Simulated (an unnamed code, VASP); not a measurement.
# BaF2 (Frankdicksonite) in two plane-wave programs

Aim: how closely do two programs agree when they are given the same cell, functional and k mesh? The cell is taken from a series of VASP runs on this material, whose earlier steps may have relaxed, scaled or displaced it; both programs get it as it stands.

Main program and level: unnamed code; plane waves, with VASP 6.6.1 beside it; relaxation of cell and atoms at LDA and relaxation of cell and atoms at r2SCAN with rVV10.

## (1) Starting point

The structure is cubic, space group Fm-3m (No. 225). Conventional cell: a = 6.090 Å, b = 6.090 Å, c = 6.090 Å, α = 90.00°, β = 90.00°, γ = 90.00°. Nearest to Ba lie 8 F at 2.64 Å. F has 4 Ba at 2.64 Å nearest. Farther neighbours and most contacts between anions are not listed.

## (2) the unnamed code: relaxation of cell and atoms, LDA

The unnamed code runs on its default PAW (the set named soft_2) files.

The relaxed volume is the usual yardstick between codes: its relative difference is about their pressure difference at one cell divided by the bulk modulus.

Contents of input.yaml:

```yaml
crystal:
  lattice:
    - [0.0, 3.0448410775, 3.0448410775]
    - [3.0448410775, 0.0, 3.0448410775]
    - [3.0448410775, 3.0448410775, 0.0]
  atoms:
    - { symbol: Ba, position: [0.0, 0.0, 0.0] }
    - { symbol: F, position: [0.75, 0.75, 0.75] }
    - { symbol: F, position: [0.25, 0.25, 0.25] }
hamiltonian:
  xc: lda
  pseudopotentials: { kind: paw }
kpoints:
  mp_grid: { grid: [6, 6, 6] }
scf:
  occupations: { method: gaussian, width: 0.03 }
relax:
  f_tol: 0.01
  max_steps: 60
  cell: { stress_tol: 0.05 }
output:
  forces: true
  stress: true
  write_density: true
  write_potential: true
  elf: true
  volumetric_format: npy
```

Launch:

```bash
$ dft run input.yaml --threads 4 --pin off --max-ram 9216MiB --backend cpu --events-out ev --progress --plain --runs-dir out
```

Numbers of over 12 decimals in the logs are rounded to 6 here.

Log:

```text
Engine: dft, aarch64-unknown-linux-gnu
Pseudopotentials: kind: paw
Pseudopotential: Ba, paw, valence charge 10, recommended cutoff 420 eV (normal), Ba.paw
Pseudopotential: F, paw, valence charge 7, recommended cutoff 420 eV (normal), F.paw
Functional definition: SPW92
  exchange = slater_x
  correlation = pw_c
Crystal: 3 atoms, lattice volume = 56.458 Å³
Basis set: ecut = 420 eV, 1067 PW (Γ)
Bands: 16, of which v1, the nominal top of the filled ones, is band 12 counted from 1 (11 counted from 0)
Symmetry: 48 space group operations
Space group: Fm-3m (ITA 225), of the structure as read, at distance tolerance 3.8e-5 Å
k-points: 16 of 216
Non-local potential: Ba, projectors of the file, l = 0: 3, l = 1: 2, l = 2: 2, l = 3: 2
Non-local potential: F, projectors of the file, l = 0: 2, l = 1: 2, l = 2: 1
PAW form: soft (Blöchl's): semilocal exchange-correlation on the pseudo side does not see the compensation charge
PAW frozen core: Ba, regenerated for the run's functional, and the local potential with it (the file was generated under x = pbe(κ = 0.804, μ = 0.219515), c = pbe(β = 0.066725))
PAW frozen core: F, regenerated for the run's functional, and the local potential with it (the file was generated under x = pbe(κ = 0.804, μ = 0.219515), c = pbe(β = 0.066725))
PAW one-centre angular grid: Ba, 194 points (default); XC on 64 Gauss nodes
PAW one-centre angular grid: F, 110 points (default); XC on 64 Gauss nodes
Initial density: superposition of atomic densities (neutral atoms: chi_scale 0, normalization atom), corrected by the library's trained network
Initial wavefunctions: pseudopotential atomic-orbital guess
Functional: x = slater, c = lda
SCF iter   1: F=—  HF=-7373.376432 eV  |F-HF|=—  |Δ(HF+E_count)|=         —  Δρ=1.66e-2  dr2=1.16e-1  ethr=1.77e-3  ⟨swp⟩=7.6  Hψ=1793  notcnv=0
preconditioner: auto → none  [insulator: Δε(μ)=6.438 eV  Ē_g=16.581 eV  σ=0.030 eV  W_gap=1.00  n_scr=14 (ndim 8)  ℏωp=24.2 eV  f_vac=0.129  D(μ)=0.00/eV (n_scr^D=0)  ε∞_Penn≈3.1]
SCF iter   2: F=—  HF=-7373.355434 eV  |F-HF|=—  |Δ(HF+E_count)|=   2.10e-2  Δρ=1.12e-2  dr2=3.89e-2  ethr=4.84e-4  ⟨swp⟩=2.9  Hψ=642  notcnv=0
SCF iter   3: F=—  HF=-7373.343847 eV  |F-HF|=—  |Δ(HF+E_count)|=   1.16e-2  Δρ=1.45e-3  dr2=5.55e-4  ethr=1.62e-4  ⟨swp⟩=2.5  Hψ=450  notcnv=0
SCF iter   4: F=—  HF=-7373.343695 eV  |F-HF|=—  |Δ(HF+E_count)|=   1.52e-4  Δρ=1.56e-4  dr2=6.12e-6  ethr=2.31e-6  ⟨swp⟩=2.0  Hψ=535  notcnv=0
SCF iter   5: F=—  HF=-7373.343693 eV  |F-HF|=—  |Δ(HF+E_count)|=   2.48e-6  Δρ=1.07e-5  dr2=5.53e-8  ethr=2.55e-8  ⟨swp⟩=2.1  Hψ=431  notcnv=0
SCF iter   6: F=-7373.343693 eV  HF=-7373.343693 eV  |F-HF|=1.02e-9  |Δ(HF+E_count)|=   2.08e-8  Δρ=2.68e-6  dr2=2.17e-9  ethr=2.30e-10  ⟨swp⟩=5.9  Hψ=1599  notcnv=0
SCF 1 converged in 6 iterations: F = -7373.343693 eV  dr2 = 2.17e-9
  greatest PAW one-centre occupation: 0.956 electrons in one spin orbital (limit 2), on the Ba atom at site 0 (counted from 0), in its partial waves of l = 0
relax step   1: F+E_penalty+E_count = -7373.34369260 eV  Δ(F+E_penalty+E_count) = +0.000e0 eV  max|allowed force component| = 2.005e-17 eV/Å  Δτ_max = 0.0000 Å  P = -1.526 GPa  Ω = 56.458 Å³  (6 SCF iters, dr2 threshold 1.00e-7 eV, accepted)
[...]
relax step   2: F+E_penalty+E_count = -7373.34983192 eV  Δ(F+E_penalty+E_count) = -6.139e-3 eV  max|allowed force component| = 7.209e-17 eV/Å  Δτ_max = 0.0000 Å  P = +2.129 GPa  Ω = 53.888 Å³  energy of the carried Pulay correction = +9.873e-3 eV  (5 SCF iters, dr2 threshold 3.00e-7 eV, rejected (line search))
[...]
relax step   3: F+E_penalty+E_count = -7373.35339902 eV  Δ(F+E_penalty+E_count) = -9.706e-3 eV  max|allowed force component| = 6.515e-17 eV/Å  Δτ_max = 0.0000 Å  P = -0.059 GPa  Ω = 55.356 Å³  energy of the carried Pulay correction = +4.178e-3 eV  (7 SCF iters, accepted)
[...]
relax step   4: F+E_penalty+E_count = -7373.35357167 eV  Δ(F+E_penalty+E_count) = -1.727e-4 eV  max|allowed force component| = 6.862e-17 eV/Å  Δτ_max = 0.0000 Å  P = +0.002 GPa  Ω = 55.313 Å³  energy of the carried Pulay correction = +4.343e-3 eV  (4 SCF iters, dr2 threshold 8.57e-9 eV, accepted)
[...]
relax step   5: F+E_penalty+E_count = -7373.34995753 eV  Δ(F+E_penalty+E_count) = +3.614e-3 eV  max|allowed force component| = 7.787e-17 eV/Å  Δτ_max = 0.0000 Å  P = -0.134 GPa  Ω = 55.313 Å³  stress off target by 1.34e-1 GPa  SCF on the basis re-selected at this cell (its energy is not comparable with the rows above)  (6 SCF iters)
[...]
relax step   6: F+E_penalty+E_count = -7373.35034982 eV  Δ(F+E_penalty+E_count) = -3.923e-4 eV  max|allowed force component| = 7.556e-17 eV/Å  Δτ_max = 0.0000 Å  P = -0.006 GPa  Ω = 55.219 Å³  energy of the carried Pulay correction = +3.514e-4 eV  (4 SCF iters, dr2 threshold 4.47e-8 eV, accepted)
[...]
relax step   7: F+E_penalty+E_count = -7373.35000961 eV  Δ(F+E_penalty+E_count) = +3.402e-4 eV  max|allowed force component| = 5.860e-17 eV/Å  Δτ_max = 0.0000 Å  P = -0.012 GPa  Ω = 55.219 Å³  stress off target by 1.21e-2 GPa  SCF on the basis re-selected at this cell (its energy is not comparable with the rows above)  (5 SCF iters)
basis re-selected at this cell: Δ(F+E_penalty+E_count) = +3.402e-4 eV, ΔP = -0.006 GPa vs the last step (what re-selecting the basis moved, of the pressure what is left beyond the Pulay correction that the steps carried, after the strain that the cell walked since its last selection, with what the two solves' SCF thresholds leave and, on support functions, any second-order correction that the steps lacked; it is no m [...]
SCF converged after 5 iterations
Free energy (F): -7373.350010 eV
Harris-Foulkes:  -7373.350010 eV  (|F-HF|=9.09e-13)
Internal energy: -7373.350010 eV  (E = F + TS)
E sigma→0 (E₀):  -7373.350010 eV
Fermi energy:    6.820626 eV
--- Per-component energies (eV) ---
  E_band       = -91.524109
  E_kinetic    = 582.236097
  E_local      = -1495.858601  (includes V_loc(G=0)·N_el)
  E_nonlocal   = 211.545051
  E_hartree    = 561.958764
  E_xc         = -325.213842
  E_vxc        = -340.786681  (∫ρ·V_xc dr)
  E_paw        = -5432.625114  (= ΣΔE_a)
  E_vpaw       = -172.581582  (= ΣTr[D̂ρ^β])
  E_aug_tail   = 0.004041  (compensation charges beyond the density's cutoff)
  E_ewald      = -1475.905426
  E_core_change = 0.509019  (= ΣΔE_core)
  E_smearing   = -0.000000  (= −TS)
  E_closure    = -0.000000  (closes the sum)
  Σ components = -7373.350010   (vs F -7373.350010, Δ=0.00e0)
--- Forces (eV/Å), atoms counted from 1 ---
  atom   1  Ba     0.00000000    -0.00000000    -0.00000000
  atom   2  F      0.00000000    -0.00000000    -0.00000000
  atom   3  F      0.00000000     0.00000000     0.00000000
  max |Σ_I F_I| component: 6.94e-18 eV/Å
--- Stress (GPa, compression-positive) ---
       -0.012137       0.000000      -0.000000
        0.000000      -0.012137       0.000000
       -0.000000       0.000000      -0.012137
  P = ⅓ Tr σ = -0.0121 GPa (-0.121 kbar)
--- Band table (eV; the first three rows and the last of 16) ---
  k-point 0: bands = [... 8 lower, 1.6638, 3.2925, 3.2925, 3.2925, 10.2231, 12.9032, 12.9032, 15.4734]
  k-point 1: bands = [... 8 lower, 2.0127, 3.0934, 3.2658, 3.2658, 10.8602, 12.8720, 12.8720, 15.0902]
  k-point 2: bands = [... 8 lower, 2.6681, 2.8267, 3.2506, 3.2506, 11.9776, 12.8729, 12.8729, 14.0881]
  k-point 15: bands = [... 8 lower, 3.0063, 3.0151, 3.1226, 3.1398, 10.8213, 13.2442, 13.8106, 14.4750]
--- Relaxed structure (5 steps of the walk, 4 accepted, 2 SCFs on fresh bases) ---
  F+E_penalty+E_count = -7373.35000961 eV   max|allowed force component| = 5.860e-17 eV/Å   (the final SCF, on the basis selected at the relaxed cell)
  cell:  # Å, volume = 55.2191 Å³
    - [0, 3.022408, 3.022408]
    - [3.022408, 0, 3.022408]
    - [3.022408, 3.022408, 0]
  atoms:
    - { symbol: Ba, position: [0, 0, 0] }
    - { symbol: F, position: [0.750000, 0.750000, 0.750000] }
    - { symbol: F, position: [0.25, 0.25, 0.25] }
```

It took 1.9 s on 4 threads of Arm Neoverse V2, shared host; peak memory 0.43 GiB; 6 s of CPU time.

## (3) VASP: relaxation of cell and atoms, LDA

The same cell, functional (in two slightly different forms), mesh and smearing now go to VASP, with its own data sets and cutoff.

Lines of VASP's logs that name or quote its potential files are left out.

Contents of INCAR:

```
SYSTEM = BaF2
PREC = Accurate
ENCUT = 520
EDIFF = 1E-06
NELM = 100
ISMEAR = 0
SIGMA = 0.03
LREAL = .FALSE.
ALGO = Normal
GGA = CA
NBANDS = 18
LORBIT = 11
LWAVE = .FALSE.
LCHARG = .FALSE.
KPAR = 4
IBRION = 2
NSW = 50
ISIF = 3
EDIFFG = -0.006
```

Contents of POSCAR:

```
BaF2
1.0
    0.0000000000      3.0448410775      3.0448410775
    3.0448410775      0.0000000000      3.0448410775
    3.0448410775      3.0448410775      0.0000000000
Ba F
1 2
Direct
    0.0000000000      0.0000000000      0.0000000000
    0.7500000000      0.7500000000      0.7500000000
    0.2500000000      0.2500000000      0.2500000000
```

Contents of KPOINTS:

```
Automatic mesh
0
Gamma
6 6 6
0 0 0
```

The projector-augmented-wave data sets are Ba_sv and F (LDA family, release 64).

Launch:

```bash
$ mpirun -np 4 vasp_std
```

Log:

```text
[banner, memory and clock lines left out]
running    4 mpi-ranks, on    1 nodes
 distrk:  each k-point on    1 cores,    4 groups
 distr:  one band on    1 cores,    1 groups

 POSCAR found type information on POSCAR BaF
 POSCAR found :  2 types and       3 ions
 LDA part: xc-table for (Slater(with rela. corr.)+CA(PZ))
 , standard interpolation
 POSCAR, INCAR and KPOINTS ok, starting setup
 FFT: planning ... GRIDC
 FFT: planning ... GRID_SOFT
 FFT: planning ... GRID
 WAVECAR not read
 entering main loop
       N       E                     dE             d eps       ncg     rms          rms(c)
DAV:   1     0.146382253434E+03    0.14638E+03   -0.13214E+04   576   0.126E+03
DAV:   2    -0.133061965049E+02   -0.15969E+03   -0.15590E+03   698   0.276E+02
DAV:   3    -0.202212075186E+02   -0.69150E+01   -0.68883E+01   734   0.582E+01
DAV:   4    -0.203368546439E+02   -0.11565E+00   -0.11558E+00   726   0.681E+00
DAV:   5    -0.203408592062E+02   -0.40046E-02   -0.40040E-02   770   0.847E-01    0.861E+00
DAV:   6    -0.187050169809E+02    0.16358E+01   -0.72963E+00   600   0.218E+01    0.474E+00
DAV:   7    -0.186559425624E+02    0.49074E-01   -0.31357E-01   624   0.424E+00    0.237E+00
DAV:   8    -0.186243026232E+02    0.31640E-01   -0.51778E-02   680   0.224E+00    0.311E-01
DAV:   9    -0.186251101406E+02   -0.80752E-03   -0.93275E-03   748   0.608E-01    0.120E-01
DAV:  10    -0.186259601824E+02   -0.85004E-03   -0.15483E-03   596   0.286E-01    0.494E-02
DAV:  11    -0.186259126731E+02    0.47509E-04   -0.28877E-04   654   0.126E-01    0.187E-02
DAV:  12    -0.186259189864E+02   -0.63133E-05   -0.47230E-05   640   0.476E-02    0.118E-02
DAV:  13    -0.186259152471E+02    0.37393E-05   -0.16149E-05   664   0.275E-02    0.178E-03
DAV:  14    -0.186259152566E+02   -0.94547E-08   -0.32143E-07   364   0.480E-03
   1 F= -.18625915E+02 E0= -.18625915E+02  d E =-.186259E+02
 curvature:   0.00 expect dE= 0.000E+00 dE for cont linesearch  0.000E+00
 trial: gam= 0.00000 g(F)=  0.440E-49 g(S)=  0.849E-07 ort = 0.000E+00 (trialstep = 0.100E+01)
 search vector abs. value=  0.850E-07
 reached required accuracy - stopping structural energy minimisation
```

Hardware: 4 MPI ranks of AMD EPYC 7R43 (Zen 3), shared host.

OUTCAR, selected parts (step 3):

```text
ion  position               nearest neighbor table
   1  0.000  0.000  0.000-   2 2.64   2 2.64   2 2.64   2 2.64   3 2.64   3 2.64   3 2.64   3 2.64

  LATTYP: Found a face centered cubic cell.
 ALAT       =     6.0896821550

 Subroutine GETGRP returns: Found 48 space group operations
 (whereof 48 operations were pure point group operations)

The static configuration has the point symmetry O_h .

 Found     16 irreducible k-points:

   k-points           NKPTS =     16   k-points in BZ     NKDIM =     16   number of bands    NBANDS=     18

   dimension x,y,z NGX =    32 NGY =   32 NGZ =   32
   dimension x,y,z NGXF=    64 NGYF=   64 NGZF=   64

   ENCUT  =  520.0 eV  38.22 Ry    6.18 a.u.   8.01  8.01  8.01*2*pi/ulx,y,z

   NELECT =      24.0000    total number of electrons

 k-points in reciprocal lattice and weights: Automatic mesh
   0.00000000  0.00000000  0.00000000       0.005
   0.16666667  0.00000000  0.00000000       0.037
   0.33333333  0.00000000  0.00000000       0.037
   0.50000000  0.00000000  0.00000000       0.019
   0.16666667  0.16666667  0.00000000       0.028
   0.33333333  0.16666667  0.00000000       0.111
   0.50000000  0.16666667  0.00000000       0.111
  -0.33333333  0.16666667  0.00000000       0.111
  -0.16666667  0.16666667  0.00000000       0.056
[...]
-0.33333333  0.33333333  0.16666667       0.111
  -0.33333333  0.50000000  0.16666667       0.056

 average (electrostatic) potential at core
       1 -35.9541       2 -77.3582       3 -77.3582

 E-fermi :  -2.1042

 k-point     1 :       0.0000    0.0000    0.0000
  band No.  band energies     occupation
    ...
      8      -3.9598      2.00000
      9      -3.9598      2.00000
     10      -2.3451      2.00000
     11      -2.3451      2.00000
     12      -2.3451      2.00000
     13       4.3807      0.00000
     14       7.0294      0.00000
     15       7.0294      0.00000
     16       9.5230      0.00000
     17       9.5230      0.00000
    ...

 k-point     2 :       0.1667    0.0000    0.0000
  band No.  band energies     occupation
    ...
      8      -3.8299      2.00000
      9      -3.6227      2.00000
     10      -2.5501      2.00000
     11      -2.3790      2.00000
     12      -2.3790      2.00000
     13       5.0111      0.00000
     14       7.0139      0.00000
     15       7.0139      0.00000
     16       9.1831      0.00000
     17       9.5464      0.00000
    ...

 k-point     3 :       0.3333    0.0000    0.0000
  band No.  band energies     occupation
    ...
      8      -3.6023      2.00000
      9      -2.9746      2.00000
     10      -2.8375      2.00000
     11      -2.4085      2.00000
     12      -2.4085      2.00000
     13       6.1637      0.00000
     14       7.0159      0.00000
     15       7.0159      0.00000
     16       8.3670      0.00000
     17       9.6390      0.00000
    ...

  Total        0.0013262      0.0013262      0.0013262      0.0000000      0.0000000      0.0000000
  in kB        0.0376367      0.0376367      0.0376367      0.0000000      0.0000000      0.0000000
  external PRESSURE =       0.0376367 kB  Pullay stress =       0.0000000 kB

  energy-cutoff  :      520.00
  volume of cell :       56.46
      direct lattice vectors                 reciprocal lattice vectors
     0.000000000  3.044841078  3.044841078    -0.164212183  0.164212183  0.164212183
     3.044841078  0.000000000  3.044841078     0.164212183 -0.164212183  0.164212183
     3.044841078  3.044841078  0.000000000     0.164212183  0.164212183 -0.164212183

 POSITION                                       TOTAL-FORCE (eV/Angst)
 -----------------------------------------------------------------------------------
      0.00000      0.00000      0.00000         0.000000      0.000000     -0.000000
      4.56726      4.56726      4.56726        -0.000000     -0.000000     -0.000000
      1.52242      1.52242      1.52242         0.000000      0.000000      0.000000
 -----------------------------------------------------------------------------------
    total drift:                               -0.000000     -0.000000      0.000000

  FREE ENERGIE OF THE ION-ELECTRON SYSTEM (eV)
  ---------------------------------------------------
  free  energy   TOTEN  =       -18.6259152566 eV

  energy  without entropy=      -18.6259152566  energy(sigma->0) =      -18.62591526

 reached required accuracy - stopping structural energy minimisation

 total charge
# of ion       s       p       d       tot
------------------------------------------
    1        1.999   5.639   0.268   7.906
    2        1.727   4.344   0.000   6.071
    3        1.727   4.344   0.000   6.071
--------------------------------------------------
tot          5.454  14.327   0.268  20.049

[... 3 further parts left out ...]
```

Harder data sets than Ba_sv exist (the GW ones), and pressures, volumes and forces can shift noticeably with them.

## (4) Comparison

Known differences besides the potentials themselves: the two LDA forms differ slightly; both relaxations stop at a tolerance, which leaves soft axes loose, and VASP keeps its plane-wave basis; the cutoff is 420 eV in the unnamed code and 520 eV in VASP; VASP's log shows a relativistic correction to its local exchange, the unnamed code's none; the unnamed code adds a Pulay correction to the stress that steers its cell, VASP none. Total energies have different zeros and are not compared.

Both answers:

| quantity | unnamed code | VASP | difference |
| --- | --- | --- | --- |
| volume (Å³) | 55.22 | 56.46 | -2.19 % |
| edge a after relaxation, in the typed setting (Å) | 4.274 | 4.306 | -0.74 % |

The walks stopped with -0.01 GPa left in the unnamed code and 0.00 GPa in VASP; each walk ends within a tolerance, so the volume difference is uncertain by about these residues over the bulk modulus, most in soft cells.

A further unnamed-code single point at VASP's end cell gives -1.53 GPa where VASP has 0.00 GPa.

(Continued in part 2 of 2.)

[Lines on the potential files, build, host, timing and source positions are cut from VASP's logs without a mark.]

[Logs are printed without paths, hosts, clocks, repeated set-up lines and the standing remarks that a program may print on its own settings, such as how far it seeks lower states.]

[Hosts, paths, dates, database ids (printed as entryN), source tags and the programs' standing remarks are cut or masked in the printed files.]
